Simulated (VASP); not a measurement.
# VBr2O (P-1) in VASP: single point with PBEsol+U

Aim: the single point of VBr2O with PBEsol+U.

Program: VASP 6.6.1. These are calculated values, not measurements. Logs are shortened: lines on timing, memory, paths and dates and some standing lists are left out, and cuts for length are marked.

### 1 The cell of the first run

The typed cell holds 8 atoms: a = 7.208 Å, b = 3.667 Å, c = 7.033 Å, α = 75.12°, β = 75.70°, γ = 89.98°.

### 2 Single point, PBEsol+U, collinear spin, antiferromagnetic start

The input, INCAR:

```
SYSTEM = VBr2O
PREC     = Accurate       ! precision mode
ENCUT    = 600            ! plane-wave cutoff, eV
EDIFF    = 1E-6           ! SCF threshold, eV
ISMEAR   = 0              ! smearing method
SIGMA    = 0.05           ! smearing width, eV
LREAL    = .FALSE.        ! projectors in reciprocal space
LASPH    = .TRUE.         ! aspherical terms in the spheres
NELM     = 200            ! most SCF steps
ALGO     = Normal         ! electronic algorithm
ISIF     = 2              ! what is computed and relaxed
LWAVE    = .FALSE.        ! write WAVECAR
LCHARG   = .FALSE.        ! write CHGCAR
ISPIN    = 2              ! spin polarisation
MAGMOM   = 0.03 -0.03 -0.03 0.03 0 0 0.89 -0.89 ! initial moments
LORBIT   = 11             ! projections on sites
LMAXMIX  = 4              ! l up to which the mixer works
LDAU     = .TRUE.         ! DFT+U
LDAUTYPE = 2            
LDAUL    = -1 -1 2        ! shell
LDAUU    = 0 0 5          ! U, eV
LDAUJ    = 0 0 0        
LDAUPRINT= 1            
GGA      = PS             ! functional
NBANDS   = 47             ! bands
GGA_COMPAT= .FALSE.
```

The input, KPOINTS:

```
Automatic mesh
0
G
  3 5 3
  0 0 0
```

The input, POSCAR:

```
VBr2O
1.0
    7.2078657800      0.0000000000      0.0000000000
    0.0009709600      3.6672203600      0.0000000000
    1.7373650000      1.8053393200      6.5712065600
Br O V
4 2 2
Direct
    0.4349887100      0.3673161700      0.2693266200
    0.0650112900      0.6326838300      0.7306733800
    0.9349887100      0.3673161700      0.2693266200
    0.5650112900      0.6326838300      0.7306733800
    0.2500000000      0.0000000000      0.0000000000
    0.7500000000      0.0000000000      0.0000000000
    0.0000000000      0.0000000000      0.0000000000
    0.5000000000      0.0000000000      0.0000000000
```

Potentials or basis: VASP PAW PBE potentials, release 64 (Br, O, V_sv).

Started as:

```sh
$ cat potpaw_PBE.64/Br/POTCAR potpaw_PBE.64/O/POTCAR potpaw_PBE.64/V_sv/POTCAR > POTCAR
$ mpirun -np 1 vasp_std > vasp.out
```

OUTCAR:

```text
SYSTEM = VBr2O
   PREC = Accurate
   ENCUT = 600
   EDIFF = 1E-6
   ISMEAR = 0
   LREAL = .FALSE.
   LASPH = .TRUE.
   NELM = 200
   ISIF = 2
   ISPIN = 2
   LORBIT = 11
   GGA = PS

 ion  position               nearest neighbor table
   1  0.435  0.367  0.269-   8 2.55   8 2.55
   2  0.065  0.633  0.731-   7 2.55   7 2.55
   3  0.935  0.367  0.269-   7 2.55   7 2.55
   4  0.565  0.633  0.731-   8 2.55   8 2.55
   5  0.250  0.000  0.000-   7 1.80   8 1.80
   6  0.750  0.000  0.000-   7 1.80   8 1.80
   7  0.000  0.000  0.000-   5 1.80   6 1.80   2 2.55   3 2.55   2 2.55   3 2.55
   8  0.500  0.000  0.000-   5 1.80   6 1.80   1 2.55   4 2.55   4 2.55   1 2.55

  LATTYP: Found a triclinic cell.
 ALAT       =     8.7512490344
 B/A-ratio  =     0.8236385174
 C/A-ratio  =     0.4190510948
 COS(alpha) =     0.0002647673
 COS(beta)  =     0.2129215652
 COS(gamma) =     0.6252218076

  Lattice vectors:

 A1 = (  -5.4714717400,  -1.8618810400,   6.5712065600)
 A2 = (  -7.2078657800,   0.0000000000,   0.0000000000)
 A3 = (  -0.0009709600,  -3.6672203600,   0.0000000000)

Analysis of symmetry for initial positions (statically):
=====================================================================
 Subroutine PRICEL returns following result:

  LATTYP: Found a triclinic cell.
 ALAT       =     8.6584911425
 B/A-ratio  =     0.4162310535
 C/A-ratio  =     0.4235403638
 COS(alpha) =     0.0002647673
 COS(beta)  =     0.2086683959
 COS(gamma) =     0.6168855291
[... 12 lines left out ...]
 Subroutine GETGRP returns: Found  2 space group operations
 (whereof  2 operations were pure point group operations)
 out of a pool of  2 trial point group operations.

The static configuration has the point symmetry S_2 .

Analysis of symmetry for dynamics (positions and initial velocities):
=====================================================================
 Subroutine PRICEL returns following result:

  LATTYP: Found a triclinic cell.
 ALAT       =     8.6584911425
 B/A-ratio  =     0.4162310535
 C/A-ratio  =     0.4235403638
 COS(alpha) =     0.0002647673
 COS(beta)  =     0.2086683959
 COS(gamma) =     0.6168855291
[... 12 lines left out ...]
 Subroutine GETGRP returns: Found  2 space group operations
 (whereof  2 operations were pure point group operations)
 out of a pool of  2 trial point group operations.

The dynamic configuration has the point symmetry S_2 .

Analysis of structural, dynamic, and magnetic symmetry:
=====================================================================
 Subroutine PRICEL returns following result:

  LATTYP: Found a triclinic cell.
 ALAT       =     8.6584911425
[... 239 lines left out ...]
  ---------------------------------------------------
  free energy    TOTEN  =       -40.22228708 eV

  energy without entropy =      -40.22228708  energy(sigma->0) =      -40.22228708

 E-fermi :   1.8653     XC(G=0):  -9.2949

 val. band max:        1.5331353121   @ k =   0.0000   0.0000   0.0000
 cond. band min:       2.7885328184   @ k =   0.0000  -0.4000   0.3333
 fundamental gap:      1.2553975063
 Fermi energy:         1.8652732895

 spin component 1

 k-point     1 :       0.0000    0.0000    0.0000
  band No.  band energies     occupation
      1     -64.1664      1.00000
      2     -63.0331      1.00000
      3     -38.2956      1.00000
      4     -37.9717      1.00000
      5     -37.9603      1.00000
      6     -37.7102      1.00000
[... 1093 lines left out ...]
     44      10.1652      0.00000
     45      10.3749      0.00000
 Fermi energy:         1.8652732895

 spin component 2

 k-point     1 :       0.0000    0.0000    0.0000
  band No.  band energies     occupation
      1     -64.1664      1.00000
      2     -63.0331      1.00000
      3     -38.2956      1.00000
      4     -37.9717      1.00000
      5     -37.9603      1.00000
      6     -37.7102      1.00000
[... 1093 lines left out ...]
     44      10.1652      0.00000
     45      10.3749      0.00000
 [bands above 45 left out]

------------------------ aborting loop because EDIFF is reached ----------------------------------------

  FORCE on cell =-STRESS in cart. coord.  units (eV):
  Direction    XX          YY          ZZ          XY          YZ          ZX
  --------------------------------------------------------------------------------------
  -------------------------------------------------------------------------------------
  Total        2.4974294      0.2905761      0.7853550     -0.0078902      0.0252604      0.0308607
  in kB       23.0364202      2.6802889      7.2441560     -0.0727793      0.2330031      0.2846612
  external PRESSURE =      10.9869551 kB  Pullay stress =       0.0000000 kB

 VOLUME and BASIS-vectors are now :
 -----------------------------------------------------------------------------
  energy-cutoff  :      600.00
  volume of cell :      173.70
      direct lattice vectors                 reciprocal lattice vectors
     7.207865780  0.000000000  0.000000000     0.138737323 -0.000036733 -0.036670747
     0.000970960  3.667220360  0.000000000     0.000000000  0.272686095 -0.074916368
     1.737365000  1.805339320  6.571206560     0.000000000  0.000000000  0.152179054

 POSITION                                       TOTAL-FORCE (eV/Angst)
 -----------------------------------------------------------------------------------
      3.60362      1.83326      1.76980        -0.001075     -0.000096      0.121058
      1.73865      3.63930      4.80141         0.001075      0.000096     -0.121058
      7.20755      1.83326      1.76980        -0.001075     -0.000096      0.121058
      5.34259      3.63930      4.80141         0.001075      0.000096     -0.121058
      1.80197      0.00000      0.00000         0.000000      0.000000      0.000000
      5.40590      0.00000      0.00000         0.000000      0.000000      0.000000
      0.00000      0.00000      0.00000         0.000000      0.000000      0.000000
      3.60393      0.00000      0.00000        -0.000000      0.000000      0.000000
 -----------------------------------------------------------------------------------
    total drift:                               -0.000000     -0.000000      0.000000

  FREE ENERGIE OF THE ION-ELECTRON SYSTEM (eV)
  ---------------------------------------------------
  free  energy   TOTEN  =       -40.2222870833 eV

  energy  without entropy=      -40.2222870833  energy(sigma->0) =      -40.22228708

 total charge

# of ion       s       p       d       tot
------------------------------------------
    1        1.608   3.228   0.019   4.856
    2        1.608   3.228   0.019   4.856
    3        1.608   3.228   0.019   4.856
    4        1.608   3.228   0.019   4.856
    5        1.575   3.455   0.000   5.031
    6        1.575   3.455   0.000   5.031
    7        2.275   6.305   2.790  11.370
    8        2.275   6.305   2.790  11.370
--------------------------------------------------
tot         14.134  32.433   5.657  52.225

 magnetization (x)

# of ion       s       p       d       tot
------------------------------------------
    1        0.000   0.020  -0.002   0.019
    2       -0.000  -0.020   0.002  -0.019
    3       -0.000  -0.020   0.002  -0.019
    4        0.000   0.020  -0.002   0.019
    5        0.000   0.000   0.000   0.000
    6        0.000   0.000   0.000   0.000
    7        0.015   0.014   1.117   1.146
    8       -0.015  -0.014  -1.117  -1.146
--------------------------------------------------
tot          0.000   0.000   0.000   0.000
```

stdout:

```text
POSCAR found type information on POSCAR BrO V
 POSCAR found :  3 types and       8 ions
 scaLAPACK will be used
 -----------------------------------------------------------------------------
|                                                                             |
|                                                                             |
|     You enforced a specific xc type in the INCAR file but a different       |
|     I HOPE YOU KNOW WHAT YOU ARE DOING!                                     |
|                                                                             |
 -----------------------------------------------------------------------------

 LDA part: xc-table for (Slater+PW92), standard interpolation
 POSCAR, INCAR and KPOINTS ok, starting setup
 FFT: planning ... GRIDC
 FFT: planning ... GRID_SOFT
 FFT: planning ... GRID
 WAVECAR not read
 entering main loop
```

Run time: 14 min. Hardware: 1 thread of Intel Xeon 8259CL, shared host; peak memory 0.6 GiB.

What came out:

```
Free energy                                           : -40.2223 eV
Pressure                                              : 1.1 GPa
Largest force                                         : 0.121 eV/Å
Band gap on the k mesh                                : 1.26 eV
Net moment                                            : 0.00 μB per cell
Site moments                                          : Br +0.02, -0.02 (each value once); O +0.00; V +1.15, -1.15 μB
Valence electrons inside the program's atomic spheres : Br 4.86; O 5.03; V 11.37
```

Forces on the atoms (eV/Å):
```
Br  -0.001  0.000  0.121
Br   0.001  0.000 -0.121
Br  -0.001  0.000  0.121
Br   0.001  0.000 -0.121
O    0.000  0.000  0.000
O    0.000  0.000  0.000
V    0.000  0.000  0.000
V    0.000  0.000  0.000
```

Stress tensor (GPa, compression positive):
```
 2.30 -0.01  0.03
-0.01  0.27  0.02
 0.03  0.02  0.72
```

Levels at points of the mesh, in eV from the valence-band top:
Spin up:
```csv
k point,band 31,band 32,band 33,band 34,band 35,band 36
"(0.00, 0.00, 0.00)",-0.48,-0.46,0.00,1.29,1.83,2.32
```
Spin down:
| k point | band 30 | band 31 | band 32 | band 33 | band 34 | band 35 | band 36 | band 37 |
| --- | --- | --- | --- | --- | --- | --- | --- | --- |
| (0.00, 0.00, 0.00) | -0.82 | -0.48 | -0.46 | 0.00 | 1.29 | 1.83 | 2.32 | 2.73 |

Eigenvalues of the final occupation matrices:
| site | spin | trace | eigenvalues |
| --- | --- | --- | --- |
| site 7 d | 1 | 1.97 | 0.20 0.20 0.26 0.39 0.92 |
| site 7 d | 2 | 0.85 | 0.03 0.14 0.15 0.20 0.33 |
| site 8 d | 1 | 0.85 | 0.03 0.14 0.15 0.20 0.33 |
| site 8 d | 2 | 1.97 | 0.20 0.20 0.26 0.39 0.92 |

Caveat: the PAW data sets were made with another functional, which shifts forces and pressure a little. A k mesh can miss the band edges.
